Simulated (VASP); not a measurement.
# Si (P1) in VASP: further runs, part 2 of 2

VASP 6.6.1. Earlier steps stand in the parts before.

### Step 3. Single point, PBE

INCAR reads:

```
ALGO = Normal ; EDIFF = 1E-6
ENCUT = 520 ; GGA = PE
ISIF = 2 ; ISMEAR = -1
LASPH = True ; LCHARG = True
LELF = True ; LREAL = Auto
LVHAR = True ; LWAVE = False
NBANDS = 46 ; NELM = 100
PREC = Accurate ; SIGMA = 0.36
```

KPOINTS reads:

```
k-points
0
Gamma
  2 2 2
```

POSCAR reads:

```
Si
1.0
    0.0000000000      5.6125070000      5.6125070000
    5.6125070000      0.0000000000      5.6125070000
    5.6125070000      5.6125070000      0.0000000000
Si
16
Direct
   -0.0587972541      0.0298262434     -0.0151803820
    0.1369976020      0.1089887282      0.1003829483
    0.1297370320     -0.1132203488      0.4619237001
    0.1236613157      0.1084096643      0.6135671635
    0.0811847540      0.4548502122     -0.0923562323
    0.0604899023      0.6472152284      0.0897459905
    0.0407928222      0.4527833996      0.4106988196
    0.3704494266      0.3270819974      0.5499770423
    0.5321151493     -0.0550199759     -0.1217994027
    0.6098077027      0.3176566194      0.0002939863
    0.5725338071      0.1233940555      0.3514383145
    0.7022975651      0.1230555258      0.5706986201
    0.6821550512      0.5900215358     -0.0669041482
    0.7115714956      0.6703956004      0.1955454131
    0.6600526289      0.4501464319      0.5432777189
    0.4313313106      0.8458697691      0.5771841354
```

Potentials or basis: VASP PAW PBE potentials, release 64 (Si).

Run with:

```bash
cat potpaw_PBE.64/Si/POTCAR > POTCAR
mpirun -np 1 vasp_std > vasp.out
```

OUTCAR:

```text
EDIFF = 1E-6
   ENCUT = 520
   GGA = PE
   ISIF = 2
   ISMEAR = -1
   LASPH = True
   LREAL = Auto
   NELM = 100
   PREC = Accurate

 ion  position               nearest neighbor table
   1  0.941  0.030  0.985-   4 2.44  10 2.47   6 2.49   2 2.57  11 3.01
   2  0.137  0.109  0.100-   5 2.31   3 2.49   1 2.57   9 2.71
   3  0.130  0.887  0.462-   2 2.49   4 2.55  16 2.79  12 2.85
   4  0.124  0.108  0.614-  16 2.28   7 2.31   1 2.44   3 2.55   8 2.94  11 3.13
   5  0.081  0.455  0.908-   2 2.31   6 2.48  13 2.72   8 2.90  14 2.99
   6  0.060  0.647  0.090-   7 2.19  14 2.39   5 2.48   1 2.49
   7  0.041  0.453  0.411-   6 2.19   4 2.31  15 2.66   8 2.87  14 3.12
   8  0.370  0.327  0.550-  11 2.26  12 2.34   7 2.87  15 2.88   5 2.90   4 2.94   9 3.03
   9  0.532  0.945  0.878-  12 2.22  13 2.34   2 2.71  14 2.85   8 3.03
  10  0.610  0.318  0.000-  13 2.25  11 2.36   1 2.47  15 3.10
  11  0.573  0.123  0.351-   8 2.26  10 2.36  16 2.42  12 2.42   1 3.01   4 3.13
  12  0.702  0.123  0.571-   9 2.22   8 2.34  15 2.35  11 2.42   3 2.85
  13  0.682  0.590  0.933-  10 2.25   9 2.34  14 2.60   5 2.72
  14  0.712  0.670  0.196-  15 2.37   6 2.39  13 2.60   9 2.85   5 2.99   7 3.12
  15  0.660  0.450  0.543-  12 2.35  14 2.37   7 2.66  16 2.81   8 2.88  10 3.10
  16  0.431  0.846  0.577-   4 2.28  11 2.42   3 2.79  15 2.81

  LATTYP: Found a face centered cubic cell.
 ALAT       =    11.2250140000

  Lattice vectors:

 A1 = (   0.0000000000,   5.6125070000,   5.6125070000)
 A2 = (   5.6125070000,   0.0000000000,   5.6125070000)
 A3 = (   5.6125070000,   5.6125070000,   0.0000000000)

Analysis of symmetry for initial positions (statically):
=====================================================================
 Subroutine PRICEL returns:
 Original cell was already a primitive cell.

 Routine SETGRP: Setting up the symmetry group for a
 face centered cubic supercell.

 Subroutine GETGRP returns: Found  1 space group operations
 (whereof  1 operations were pure point group operations)
 out of a pool of 48 trial point group operations.

The static configuration has the point symmetry C_1 .

[... 149 lines left out ...]
   LHFCALC =     F    Hartree Fock is set to
   AEXX    =    0.0000 exact exchange contribution
   IVDW    =     0    specifies the selected vdW correction
   LEPSILON=     F    determine dielectric tensor
   LRPA    =     F    only Hartree local field effects (RPA)
 non-spin polarized calculation
  energy-cutoff  :      520.00
  volume of cell :      353.59
 maximum number of plane-waves:      9558
 NGX is ok and might be reduce to    60
   NGX = 29   NGY = 29   NGZ = 29

 number of electron      64.0000001 magnetization

 Free energy of the ion-electron system (eV)
  ---------------------------------------------------
  ext. energy  EPLUGINS =         0.00000000
  ---------------------------------------------------
  free energy    TOTEN  =       -76.85250421 eV

  energy without entropy =      -73.62873916  energy(sigma->0) =      -75.24062169

 E-fermi :   4.9587     XC(G=0):  -9.1411

 val. band max:        4.8707992674   @ k =   0.0000   0.0000   0.0000
 cond. band min:       4.9746559871   @ k =   0.5000   0.0000   0.0000
 fundamental gap:      0.1038567197
 Fermi energy:         4.9586594141

 k-point     1 :       0.0000    0.0000    0.0000
  band No.  band energies     occupation
      1      -7.0524      2.00000
      2      -5.4798      2.00000
      3      -4.8678      2.00000
      4      -4.5336      2.00000
      5      -4.0922      2.00000
      6      -3.7845      2.00000
[... 365 lines left out ...]
     43       7.8170      0.00071
     44       8.1595      0.00028
 [bands above 44 left out]

------------------------ aborting loop because EDIFF is reached ----------------------------------------

  FORCE on cell =-STRESS in cart. coord.  units (eV):
  Direction    XX          YY          ZZ          XY          YZ          ZX
  --------------------------------------------------------------------------------------
  -------------------------------------------------------------------------------------
  Total       -6.2110055     -8.2436330     -2.0225888     -0.7961103     -5.2964493     -0.8080956
  in kB      -28.1430923    -37.3532631     -9.1646841     -3.6073073    -23.9990868     -3.6616146
  external PRESSURE =     -24.8870132 kB  Pullay stress =       0.0000000 kB

 VOLUME and BASIS-vectors are now :
 -----------------------------------------------------------------------------
  energy-cutoff  :      520.00
  volume of cell :      353.59
      direct lattice vectors                 reciprocal lattice vectors
     0.000000000  5.612507000  5.612507000    -0.089086749  0.089086749  0.089086749
     5.612507000  0.000000000  5.612507000     0.089086749 -0.089086749  0.089086749
     5.612507000  5.612507000  0.000000000     0.089086749  0.089086749 -0.089086749

 POSITION                                       TOTAL-FORCE (eV/Angst)
 -----------------------------------------------------------------------------------
      5.69471     10.80981      5.44991         0.058506      0.540396      0.976554
      1.17510      1.33230      1.38060        -1.530963      0.580636     -0.546261
      7.56961      3.32070      5.70521         0.601565     -0.297020      0.353278
      4.05210      4.13770      1.30250         0.368596     -0.318616     -0.583333
      7.64701      5.54981      3.00850         0.433110     -1.247319      0.297433
      4.13620      0.84320      3.97200        -0.695028     -1.738249      1.136865
[... 8 lines left out ...]
      5.57560      6.75370      6.23100         0.821602      0.291068      0.334139
      7.98690      5.66030      7.16830        -1.281551      0.652630      0.017610
 -----------------------------------------------------------------------------------
    total drift:                                0.002886     -0.007341      0.001871

  FREE ENERGIE OF THE ION-ELECTRON SYSTEM (eV)
  ---------------------------------------------------
  free  energy   TOTEN  =       -76.8525042075 eV

  energy  without entropy=      -73.6287391629  energy(sigma->0) =      -75.24062169
```

OSZICAR:

```text
N       E                     dE             d eps       ncg     rms          rms(c)
DAV:   1     0.152874346865E+03    0.15287E+03   -0.23662E+04   736   0.113E+03
DAV:   2    -0.640140654605E+02   -0.21689E+03   -0.20449E+03   886   0.163E+02
DAV:   3    -0.779786645339E+02   -0.13965E+02   -0.13452E+02   912   0.366E+01
DAV:   4    -0.783603988446E+02   -0.38173E+00   -0.37764E+00   912   0.716E+00
DAV:   5    -0.783722140000E+02   -0.11815E-01   -0.11793E-01   922   0.122E+00    0.114E+01
DAV:   6    -0.770686151819E+02    0.13036E+01   -0.22277E+00   880   0.472E+00    0.648E+00
DAV:   7    -0.768571745265E+02    0.21144E+00   -0.12772E+00   872   0.330E+00    0.209E+00
DAV:   8    -0.768521129290E+02    0.50616E-02   -0.13001E-01   880   0.124E+00    0.776E-01
DAV:   9    -0.768520566948E+02    0.56234E-04   -0.10899E-02   944   0.369E-01    0.317E-01
DAV:  10    -0.768522905310E+02   -0.23384E-03   -0.20793E-03   840   0.154E-01    0.123E-01
DAV:  11    -0.768524694790E+02   -0.17895E-03   -0.38873E-04   848   0.719E-02    0.421E-02
DAV:  12    -0.768524905344E+02   -0.21055E-04   -0.33311E-05   912   0.202E-02    0.193E-02
DAV:  13    -0.768525038604E+02   -0.13326E-04   -0.21245E-05   832   0.157E-02    0.513E-03
DAV:  14    -0.768525042075E+02   -0.34710E-06   -0.12018E-06   568   0.304E-03
   1 F= -.76852504E+02 E0= -.75240622E+02  d E =-.322377E+01
```

Run time: 3.8 min. Hardware: 1 thread of Intel Xeon Platinum 8259CL at 2.50GHz (Skylake/Cascade Lake), shared host; peak memory 0.47 GiB.

What came out:

```
Free energy            : -76.8525 eV
Pressure               : -2.5 GPa
Largest force          : 2.953 eV/Å
Band gap on the k mesh : zero (band 32 reaches 4.97 eV, above the bottom of band 33 at 4.84 eV)
```

Forces on the atoms (eV/Å):
```
Si   0.059  0.540  0.977
Si  -1.531  0.581 -0.546
Si   0.602 -0.297  0.353
Si   0.369 -0.319 -0.583
Si   0.433 -1.247  0.297
Si  -0.695 -1.738  1.137
Si   1.198  1.199 -1.170
Si   2.596 -1.236 -0.675
Si   1.446  0.271 -1.884
Si  -1.059 -0.423 -1.005
Si  -1.256 -0.030 -0.202
Si  -1.575  1.207  1.668
Si   0.254  1.396  1.529
Si  -0.380 -0.847 -0.247
Si   0.822  0.291  0.334
Si  -1.282  0.653  0.018
```

Stress tensor (GPa, compression positive):
```
-2.81 -0.36 -0.37
-0.36 -3.74 -2.40
-0.37 -2.40 -0.92
```

Caveat: the k points lie up to 0.48 Å⁻¹ apart; forces of over 1 eV/Å act on the atoms, so gaps and moduli don't describe the material at rest.
